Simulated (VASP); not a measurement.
# Settings for TiAu: energy along a vibration (SMASS = -2)

TiAu, Pm-3m (no. 221), atoms displaced along the mode, 2 atoms in the cell. PBEsol, energy along a line of displacements; PAW potentials Au, Ti (PBE set). VASP 6.6.1.

Wanted: harmonic frequency within 1 %.

Space group without the displacement: Pm-3m (no. 221); Mode: optical mode at Gamma along [111].

POSCAR of the starting run:
```
TiAu
1.0
    3.2540000000      0.0000000000      0.0000000000
    0.0000000000      3.2540000000      0.0000000000
    0.0000000000      0.0000000000      3.2540000000
Au Ti
1 1
Direct
   -0.0027750899     -0.0027750899     -0.0027750899
    0.5114191392      0.5114191392      0.5114191392

    0.0022575356   0.0022575356   0.0022575356
   -0.0092894697  -0.0092894697  -0.0092894697
```

The series start from k mesh: 6 × 6 × 6; Cutoff (eV): 300; Step along the mode (Å): 0.02; Extrapolation between steps (IWAVPR): 11. Each series keeps the choices made before it, and each single choice may use up half of a tolerance.

## k mesh

| k mesh | Harmonic frequency (THz) | Time (s) |
|---|---|---|
| 3 × 3 × 3 | 3.905 | 12 |
| 4 × 4 × 4 | 3.131 | 17 |
| 5 × 5 × 5 | 4.126 | 25 |
| 6 × 6 × 6 | 4.064 | 38 |
| 7 × 7 × 7 | 3.674 | 52 |
| 9 × 9 × 9 | 3.893 | 98 |
| 12 × 12 × 12 (reference) | 3.795 | 220 |

## Cutoff (eV)

| Cutoff (eV) | Harmonic frequency (THz) | Time (s) |
|---|---|---|
| 170 | 3.397 | 105 |
| 200 | 3.8 | 129 |
| 230 | 3.778 | 134 |
| 270 | 3.792 | 236 |
| 300 | 3.795 | 220 |
| 350 (reference) | 3.801 | 278 |

## Extrapolation between steps (IWAVPR)

| Extrapolation between steps (IWAVPR) | Harmonic frequency (THz) | Time (s) |
|---|---|---|
| 11 | 3.794 | 268 |
| 12 | crashed | 189 |
| 0 | 3.794 | 388 |

VASP's message at the runs that stop: ERROR in subspace rotation PDSYEVX/ PZHEEVX: I2,IFAIL= 1 5.

## Question

The rows run from the loosest to the tightest (no order: extrapolation between steps). For each series: choose the loosest value from which every tighter one stays within half of the tolerance; where there is no order, keep the first row unless others stay within half of the tolerance and take at least 30 % less time, and then take the fastest.

## Answer

- k mesh: 12 × 12 × 12, the tightest run, since the next looser one is off by more than half of the tolerance (convergence isn't shown beyond it)
- Cutoff (eV): 270
- Extrapolation between steps (IWAVPR): 11

Also changed on the way, by series that aren't shown: Step along the mode (Å): 0.04.

## All choices together

| Input | Harmonic frequency (THz) | Time (s) |
|---|---|---|
| defaults on a coarse mesh (naive) | 3.89 | 2.1 |
| chosen settings | 3.794 | 268 |
| reference settings throughout | 3.8 | 432 |

The chosen settings stay within the tolerance of the reference run, but the reference itself isn't shown to be converged in: k mesh.

## The input

INCAR:
```
GGA = PS
PREC = Accurate
ENCUT = 270
EDIFF = 1E-7
ALGO = Normal
LREAL = F
LASPH = T
ISMEAR = 1
SIGMA = 0.15
ISYM = 0
LWAVE = F
LCHARG = F
IBRION = 0
SMASS = -2
POTIM = 1
NSW = 9
NELMIN = 4
IWAVPR = 11
KPAR = 2
```

KPOINTS:
```
Automatic mesh
0
Gamma
  12 12 12
  0 0 0
```

POSCAR:
```
TiAu
1.0
    3.2540000000      0.0000000000      0.0000000000
    0.0000000000      3.2540000000      0.0000000000
    0.0000000000      0.0000000000      3.2540000000
Au Ti
1 1
Direct
   -0.0055501798     -0.0055501798     -0.0055501798
    0.5228382784      0.5228382784      0.5228382784

    0.0045150713   0.0045150713   0.0045150713
   -0.0185789395  -0.0185789395  -0.0185789395
```

Commands:
```
cat potpaw_PBE.64/Au/POTCAR potpaw_PBE.64/Ti/POTCAR > POTCAR
mpirun -np 2 vasp_std > vasp.out
```

The chosen input took VASP 6.6.1 268 s on 2 cores (AMD EPYC 7R43 (Zen 3)), a shared host.

## An input that fails: POTIM multiplies the typed steps tenfold

It runs to its end, but against the unchanged starting input it is off by 3478 % in the harmonic frequency.

Changes against the starting input:
```
- POTIM = 1
+ POTIM = 10
```
